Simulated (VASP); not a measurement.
# MnCl2 (R-3m) in VASP: single point with PBEsol+U

Aim: the single point of MnCl2 with PBEsol+U.

All numbers are computed with VASP 6.6.1; they aren't measurements. Logs are shortened: lines on timing, memory, paths and dates and some standing lists are left out, and cuts for length are marked.

## 1. The cell of the first run

It takes space group R-3m (No. 166, trigonal). The conventional cell has a = 3.686 Å, b = 3.686 Å, c = 17.470 Å, α = 90.00°, β = 90.00°, γ = 120.00°. Mn (site symmetry -3m) has 6 Cl at 2.58 Å within 3.4 Å. Cl (site symmetry 3m) has 3 Mn at 2.58 Å within 3.4 Å.

## 2. Single point, PBEsol+U, collinear spin, antiferromagnetic start

Contents of INCAR:

```
SYSTEM = MnCl2
  PREC = Accurate
  ENCUT = 520
  EDIFF = 1E-7
  ISMEAR = -1
  SIGMA = 0.05
  LREAL = .False.
  LASPH = .True.
  NELM = 150
  ALGO = Normal
  ISIF = 2
  LWAVE = .False.
  LCHARG = .False.
  ISPIN = 2
  MAGMOM = 4.93 -4.93 0.02 -0.02 -0.02 0.02
  LORBIT = 11
  LMAXMIX = 4
  LDAU = .True.
  LDAUTYPE = 2
  LDAUL = 2 -1
  LDAUU = 3 0
  LDAUJ = 0 0
  LDAUPRINT = 1
  GGA = PS
  NBANDS = 40
  KPAR = 4
```

Contents of KPOINTS:

```
regular mesh
0
Gamma
  10 10 5
  0 0 0
```

Contents of POSCAR:

```
MnCl2
1.0
    1.8430000000      1.0640565461      5.8233333333
   -1.8430000000      1.0640565461      5.8233333333
    0.0000000000     -4.2562261844     11.6466666666
Mn Cl
2 4
Direct
    0.0000000000      0.0000000000      0.0000000000
    0.0000000000      0.0000000000      0.5000000000
    0.2500000000      0.2500000000      0.1250000000
    0.2500000000      0.2500000000      0.6250000000
    0.7500000000      0.7500000000      0.3750000000
    0.7500000000      0.7500000000      0.8750000000
```

Potentials or basis: VASP PAW PBE potentials, release 64 (Mn_pv, Cl).

Command:

```sh
> cat potpaw_PBE.64/Mn_pv/POTCAR potpaw_PBE.64/Cl/POTCAR > POTCAR
> mpirun -np 4 vasp_std > vasp.out
```

OUTCAR:

```text
SYSTEM = MnCl2
   PREC = Accurate
   ENCUT = 520
   EDIFF = 1E-7
   ISMEAR = -1
   LREAL = .False.
   LASPH = .True.
   NELM = 150
   ISIF = 2
   ISPIN = 2
   LORBIT = 11
   GGA = PS

 ion  position               nearest neighbor table
   1  0.000  0.000  0.000-   4 2.58   5 2.58   6 2.58   6 2.58   3 2.58   3 2.58
   2  0.000  0.000  0.500-   3 2.58   6 2.58   5 2.58   5 2.58   4 2.58   4 2.58
   3  0.250  0.250  0.125-   2 2.58   1 2.58   1 2.58
   4  0.250  0.250  0.625-   1 2.58   2 2.58   2 2.58
   5  0.750  0.750  0.375-   1 2.58   2 2.58   2 2.58
   6  0.750  0.750  0.875-   2 2.58   1 2.58   1 2.58

  LATTYP: Found a base centered monoclinic cell.
 ALAT       =    11.8394978684
 B/A-ratio  =     0.3113307710
 C/A-ratio  =     0.5392407134
 COS(beta)  =    -0.1797469045

  Lattice vectors:

 A1 = (   1.8430000000,   1.0640565461,   5.8233333333)
 A2 = (  -1.8430000000,   1.0640565461,   5.8233333333)
 A3 = (   0.0000000000,  -6.3843392766,   0.0000000000)

Analysis of symmetry for initial positions (statically):
=====================================================================
 Subroutine PRICEL returns following result:

  LATTYP: Found a trigonal (rhomboedric) cell.
 ALAT       =     6.2000061648
 COS(alpha) =     0.8232756376
[... 12 lines left out ...]
 Subroutine GETGRP returns: Found  4 space group operations
 (whereof  4 operations were pure point group operations)
 out of a pool of  4 trial point group operations.

The static configuration has the point symmetry C_2h.

Analysis of symmetry for dynamics (positions and initial velocities):
=====================================================================
 Subroutine PRICEL returns following result:

  LATTYP: Found a trigonal (rhomboedric) cell.
 ALAT       =     6.2000061648
 COS(alpha) =     0.8232756376
[... 12 lines left out ...]
 Subroutine GETGRP returns: Found  4 space group operations
 (whereof  4 operations were pure point group operations)
 out of a pool of  4 trial point group operations.

The dynamic configuration has the point symmetry C_2h.

Analysis of structural, dynamic, and magnetic symmetry:
=====================================================================
 Subroutine PRICEL returns following result:

  LATTYP: Found a trigonal (rhomboedric) cell.
 ALAT       =     6.2000061648
 COS(alpha) =     0.8232756376
[... 12 lines left out ...]
 Subroutine GETGRP returns: Found  4 space group operations
 (whereof  4 operations were pure point group operations)
 out of a pool of  4 trial point group operations.

The overall configuration has the point symmetry C_2h.

 Subroutine INISYM returns: Found  4 space group operations
 (whereof  4 operations are pure point group operations),
 and found     2 'primitive' translations

----------------------------------------------------------------------------------------

                                     Primitive cell

  volume of cell :      68.5193

  direct lattice vectors                    reciprocal lattice vectors
     1.843000000  1.064056546  5.823333333     0.271296799  0.156633280  0.057240985
    -1.843000000  1.064056546  5.823333333    -0.271296799  0.156633280  0.057240985
     0.000000000 -2.128113092  5.823333333     0.000000000 -0.313266560  0.057240985

  length of vectors
     6.200006165  6.200006165  6.200006165     0.318453242  0.318453242  0.318453242

  position of ions in fractional coordinates (direct lattice)
     0.000000000  0.000000000  0.000000000
     0.250000000  0.250000000  0.250000000
     0.750000000  0.750000000  0.750000000

  ion indices of the primitive-cell ions
   primitive index   ion index
                 1           1
                 2           3
                 3           6

----------------------------------------------------------------------------------------

[... 115 lines left out ...]
   U (eV)           for each species LDAUU =   3.0  0.0
   J (eV)           for each species LDAUJ =   0.0  0.0
   GGA     = PS    functional components
   LHFCALC =     F    Hartree Fock is set to
   AEXX    =    0.0000 exact exchange contribution
   IVDW    =     0    specifies the selected vdW correction
   LEPSILON=     F    determine dielectric tensor
   LRPA    =     F    only Hartree local field effects (RPA)
 spin polarized calculation
  energy-cutoff  :      520.00
  volume of cell :      137.04
 maximum number of plane-waves:      3715
 NGX is ok and might be reduce to    48
   NGX = 23   NGY = 23   NGZ = 45

 number of electron      53.9999989 magnetization       0.0000000

atom =   1  type =  1  l = 2

 onsite density matrix

spin component  1

  0.9425 -0.0000 -0.0000  0.0139 -0.0000
 -0.0000  0.9510  0.0005 -0.0000  0.0136
 -0.0000  0.0005  0.9336  0.0000 -0.0000
  0.0139 -0.0000  0.0000  0.9501 -0.0000
 -0.0000  0.0136 -0.0000 -0.0000  0.9425

spin component  2

  0.0347 -0.0000  0.0000  0.0289 -0.0000
 -0.0000  0.0513 -0.0004  0.0000  0.0287
  0.0000 -0.0004  0.0129 -0.0000 -0.0001
  0.0289  0.0000 -0.0000  0.0528  0.0000
 -0.0000  0.0287 -0.0001  0.0000  0.0347

 occupancies and eigenvectors

  o =  0.0128  v =  0.0000  0.0000  0.0000  0.0000  0.0000  0.0000 -0.3016 -0.8689  0.0000  0.3925      0.0000  0.0000  0.0000  0.0000  0.0000  0.0000  0.0000  0.0000  0.0000  0.0000
  o =  0.0132  v =  0.0000  0.0000  0.0000  0.0000  0.0000  0.0000 -0.5195  0.4950  0.0000  0.6965      0.0000  0.0000  0.0000  0.0000  0.0000  0.0000  0.0000  0.0000  0.0000  0.0000
  o =  0.0135  v =  0.0000  0.0000  0.0000  0.0000  0.0000 -0.8057  0.0000  0.0000  0.5924 -0.0000      0.0000  0.0000  0.0000  0.0000  0.0000  0.0000  0.0000  0.0000  0.0000  0.0000
  o =  0.0729  v =  0.0000  0.0000  0.0000  0.0000  0.0000  0.0000 -0.7995  0.0062  0.0000 -0.6007      0.0000  0.0000  0.0000  0.0000  0.0000  0.0000  0.0000  0.0000  0.0000  0.0000
  o =  0.0741  v =  0.0000  0.0000  0.0000  0.0000  0.0000  0.5924  0.0000  0.0000  0.8057 -0.0000      0.0000  0.0000  0.0000  0.0000  0.0000  0.0000  0.0000  0.0000  0.0000  0.0000
  o =  0.9319  v = -0.7940  0.0000 -0.0000  0.6079 -0.0000  0.0000  0.0000  0.0000  0.0000  0.0000      0.0000  0.0000  0.0000  0.0000  0.0000  0.0000  0.0000  0.0000  0.0000  0.0000
  o =  0.9324  v =  0.0000  0.5694 -0.2884  0.0000 -0.7698  0.0000  0.0000  0.0000  0.0000  0.0000      0.0000  0.0000  0.0000  0.0000  0.0000  0.0000  0.0000  0.0000  0.0000  0.0000
  o =  0.9337  v =  0.0000  0.1589  0.9574  0.0000 -0.2411  0.0000  0.0000  0.0000  0.0000  0.0000      0.0000  0.0000  0.0000  0.0000  0.0000  0.0000  0.0000  0.0000  0.0000  0.0000
  o =  0.9607  v =  0.6079  0.0000 -0.0000  0.7940 -0.0000  0.0000  0.0000  0.0000  0.0000  0.0000      0.0000  0.0000  0.0000  0.0000  0.0000  0.0000  0.0000  0.0000  0.0000  0.0000
  o =  0.9610  v =  0.0000 -0.8065 -0.0150  0.0000 -0.5910  0.0000  0.0000  0.0000  0.0000  0.0000      0.0000  0.0000  0.0000  0.0000  0.0000  0.0000  0.0000  0.0000  0.0000  0.0000

atom =   2  type =  1  l = 2

 onsite density matrix

spin component  1

  0.0347 -0.0000  0.0000  0.0289  0.0000
 -0.0000  0.0513 -0.0004  0.0000  0.0287
  0.0000 -0.0004  0.0129  0.0000 -0.0001
  0.0289  0.0000  0.0000  0.0528  0.0000
  0.0000  0.0287 -0.0001  0.0000  0.0347

spin component  2

  0.9425 -0.0000  0.0000  0.0139 -0.0000
 -0.0000  0.9510  0.0005 -0.0000  0.0136
  0.0000  0.0005  0.9336 -0.0000 -0.0000
  0.0139 -0.0000 -0.0000  0.9501 -0.0000
 -0.0000  0.0136 -0.0000 -0.0000  0.9425

 occupancies and eigenvectors

  o =  0.0128  v =  0.0000  0.3016  0.8689 -0.0000 -0.3925  0.0000  0.0000  0.0000  0.0000  0.0000      0.0000  0.0000  0.0000  0.0000  0.0000  0.0000  0.0000  0.0000  0.0000  0.0000
  o =  0.0132  v =  0.0000 -0.5195  0.4950 -0.0000  0.6965  0.0000  0.0000  0.0000  0.0000  0.0000      0.0000  0.0000  0.0000  0.0000  0.0000  0.0000  0.0000  0.0000  0.0000  0.0000
  o =  0.0135  v = -0.8057  0.0000  0.0000  0.5924  0.0000  0.0000  0.0000  0.0000  0.0000  0.0000      0.0000  0.0000  0.0000  0.0000  0.0000  0.0000  0.0000  0.0000  0.0000  0.0000
  o =  0.0729  v =  0.0000  0.7995 -0.0062 -0.0000  0.6007  0.0000  0.0000  0.0000  0.0000  0.0000      0.0000  0.0000  0.0000  0.0000  0.0000  0.0000  0.0000  0.0000  0.0000  0.0000
  o =  0.0741  v =  0.5924  0.0000  0.0000  0.8057  0.0000  0.0000  0.0000  0.0000  0.0000  0.0000      0.0000  0.0000  0.0000  0.0000  0.0000  0.0000  0.0000  0.0000  0.0000  0.0000
  o =  0.9319  v =  0.0000  0.0000  0.0000  0.0000  0.0000 -0.7940  0.0000  0.0000  0.6079 -0.0000      0.0000  0.0000  0.0000  0.0000  0.0000  0.0000  0.0000  0.0000  0.0000  0.0000
  o =  0.9324  v =  0.0000  0.0000  0.0000  0.0000  0.0000  0.0000 -0.5694  0.2884  0.0000  0.7698      0.0000  0.0000  0.0000  0.0000  0.0000  0.0000  0.0000  0.0000  0.0000  0.0000
  o =  0.9337  v =  0.0000  0.0000  0.0000  0.0000  0.0000  0.0000 -0.1589 -0.9574  0.0000  0.2411      0.0000  0.0000  0.0000  0.0000  0.0000  0.0000  0.0000  0.0000  0.0000  0.0000
  o =  0.9607  v =  0.0000  0.0000  0.0000  0.0000  0.0000  0.6079  0.0000  0.0000  0.7940 -0.0000      0.0000  0.0000  0.0000  0.0000  0.0000  0.0000  0.0000  0.0000  0.0000  0.0000
  o =  0.9610  v =  0.0000  0.0000  0.0000  0.0000  0.0000  0.0000  0.8065  0.0150  0.0000  0.5910      0.0000  0.0000  0.0000  0.0000  0.0000  0.0000  0.0000  0.0000  0.0000  0.0000

 number of electron      53.9999989 magnetization      -0.0000000

 Free energy of the ion-electron system (eV)
  ---------------------------------------------------
  ext. energy  EPLUGINS =         0.00000000
  ---------------------------------------------------
  free energy    TOTEN  =       -31.76385419 eV

  energy without entropy =      -31.76385419  energy(sigma->0) =      -31.76385419

 E-fermi :   2.8681     XC(G=0):  -9.1840

 val. band max:        1.6893233652   @ k =   0.5000   0.5000   0.0000
 cond. band min:       5.2022776131   @ k =   0.5000   0.5000   0.0000
 fundamental gap:      3.5129542479
 Fermi energy:         2.8681000220

 spin component 1

 k-point     1 :       0.0000    0.0000    0.0000
  band No.  band energies     occupation
      1     -47.3952      1.00000
      2     -47.3923      1.00000
      3     -47.3910      1.00000
      4     -42.5297      1.00000
      5     -42.5271      1.00000
      6     -42.5242      1.00000
[... 2009 lines left out ...]
     38      10.7131      0.00000
     39      11.0705      0.00000

 [... further k-points ...]

 [bands above 39 left out]

------------------------ aborting loop because EDIFF is reached ----------------------------------------

  FORCE on cell =-STRESS in cart. coord.  units (eV):
  Direction    XX          YY          ZZ          XY          YZ          ZX
  --------------------------------------------------------------------------------------
  -------------------------------------------------------------------------------------
  Total       -1.7823550     -1.8633971     -2.1708033      0.0000000     -0.0701554      0.0000000
  in kB      -20.8382790    -21.7857772    -25.3797951      0.0000000     -0.8202170      0.0000000
  external PRESSURE =     -22.6679504 kB  Pullay stress =       0.0000000 kB

 VOLUME and BASIS-vectors are now :
 -----------------------------------------------------------------------------
  energy-cutoff  :      520.00
  volume of cell :      137.04
      direct lattice vectors                 reciprocal lattice vectors
     1.843000000  1.064056546  5.823333333     0.271296799  0.156633280  0.057240985
    -1.843000000  1.064056546  5.823333333    -0.271296799  0.156633280  0.057240985
     0.000000000 -4.256226184 11.646666667     0.000000000 -0.156633280  0.028620492

 POSITION                                       TOTAL-FORCE (eV/Angst)
 -----------------------------------------------------------------------------------
      0.00000      0.00000      0.00000        -0.000000     -0.000000     -0.000000
      0.00000     -2.12811      5.82333        -0.000000     -0.000000     -0.000000
      0.00000      0.00000      4.36750         0.000000      0.011771      0.554134
      0.00000     -2.12811     10.19083         0.000000      0.011771      0.554134
      0.00000      0.00000     13.10250         0.000000     -0.011771     -0.554134
      0.00000     -2.12811     18.92583         0.000000     -0.011771     -0.554134
 -----------------------------------------------------------------------------------
    total drift:                                0.000000     -0.000000      0.000000

  FREE ENERGIE OF THE ION-ELECTRON SYSTEM (eV)
  ---------------------------------------------------
  free  energy   TOTEN  =       -31.7638541868 eV

  energy  without entropy=      -31.7638541867  energy(sigma->0) =      -31.76385419

 total charge

# of ion       s       p       d       tot
------------------------------------------
    1        0.193   6.147   4.889  11.230
    2        0.193   6.147   4.889  11.230
    3        1.590   3.500   0.000   5.090
    4        1.590   3.500   0.000   5.090
    5        1.590   3.500   0.000   5.090
    6        1.590   3.500   0.000   5.090
--------------------------------------------------
tot          6.746  26.295   9.778  42.819

 magnetization (x)

# of ion       s       p       d       tot
------------------------------------------
    1        0.028   0.024   4.524   4.575
    2       -0.028  -0.024  -4.524  -4.575
    3        0.002   0.017   0.000   0.019
    4       -0.002  -0.017   0.000  -0.019
    5       -0.002  -0.017   0.000  -0.019
    6        0.002   0.017   0.000   0.019
--------------------------------------------------
tot          0.000   0.000   0.000   0.000
```

Run time: 24 min. Hardware: 4 MPI ranks of Intel Xeon Platinum 8488C (Sapphire Rapids), shared host; peak memory 1.4 GiB.

What came out:

| Quantity | Value |
| --- | --- |
| Free energy | -31.7639 eV |
| Pressure | -2.3 GPa |
| Largest force | 0.554 eV/Å |
| Band gap on the k mesh | 3.51 eV |
| Net moment | 0.00 μB per cell |
| Site moments | Mn +4.58, -4.58; Cl +0.02, -0.02 (each value once) μB |
| Valence electrons inside the program's atomic spheres | Mn 11.23; Cl 5.09 |

Forces in eV/Å, atoms in the order of the input:
```
Mn   0.000  0.000  0.000
Mn   0.000  0.000  0.000
Cl   0.000  0.012  0.554
Cl   0.000  0.012  0.554
Cl   0.000 -0.012 -0.554
Cl   0.000 -0.012 -0.554
```

Levels at points of the mesh, in eV from the valence-band top:
Spin up:
```tsv
k point	band 24	band 25	band 26	band 27	band 28	band 29	band 30	band 31
(0.00, 0.00, 0.00)	-1.12	-0.88	-0.28	-0.27	3.63	3.93	4.23	4.38
(0.50, 0.00, 0.00)	-1.76	-1.60	-0.34	-0.16	3.75	3.92	4.50	4.85
(0.50, 0.50, 0.00)	-1.25	-1.25	-0.11	0.00	3.51	4.06	4.25	4.70
```
Spin down:
```csv
k point,band 23,band 24,band 25,band 26,band 27,band 28,band 29,band 30,band 31,band 32
"(0.00, 0.00, 0.00)",-1.12,-1.12,-0.88,-0.28,-0.27,3.63,3.93,4.23,4.38,4.64
"(0.50, 0.00, 0.00)",-1.92,-1.76,-1.60,-0.34,-0.16,3.75,3.92,4.50,4.85,4.92
"(0.50, 0.50, 0.00)",-1.53,-1.25,-1.25,-0.11,0.00,3.51,4.06,4.25,4.70,4.83
```

Eigenvalues of the final occupation matrices:
```
    site  spin  trace               eigenvalues
site 1 d     1   4.72  0.93 0.93 0.93 0.96 0.96
site 1 d     2   0.19  0.01 0.01 0.01 0.07 0.07
site 2 d     1   0.19  0.01 0.01 0.01 0.07 0.07
site 2 d     2   4.72  0.93 0.93 0.93 0.96 0.96
```

Caveat: the PAW data sets were made with another functional, which shifts forces and pressure a little. The state reached can hang on the start; a lower one may exist.
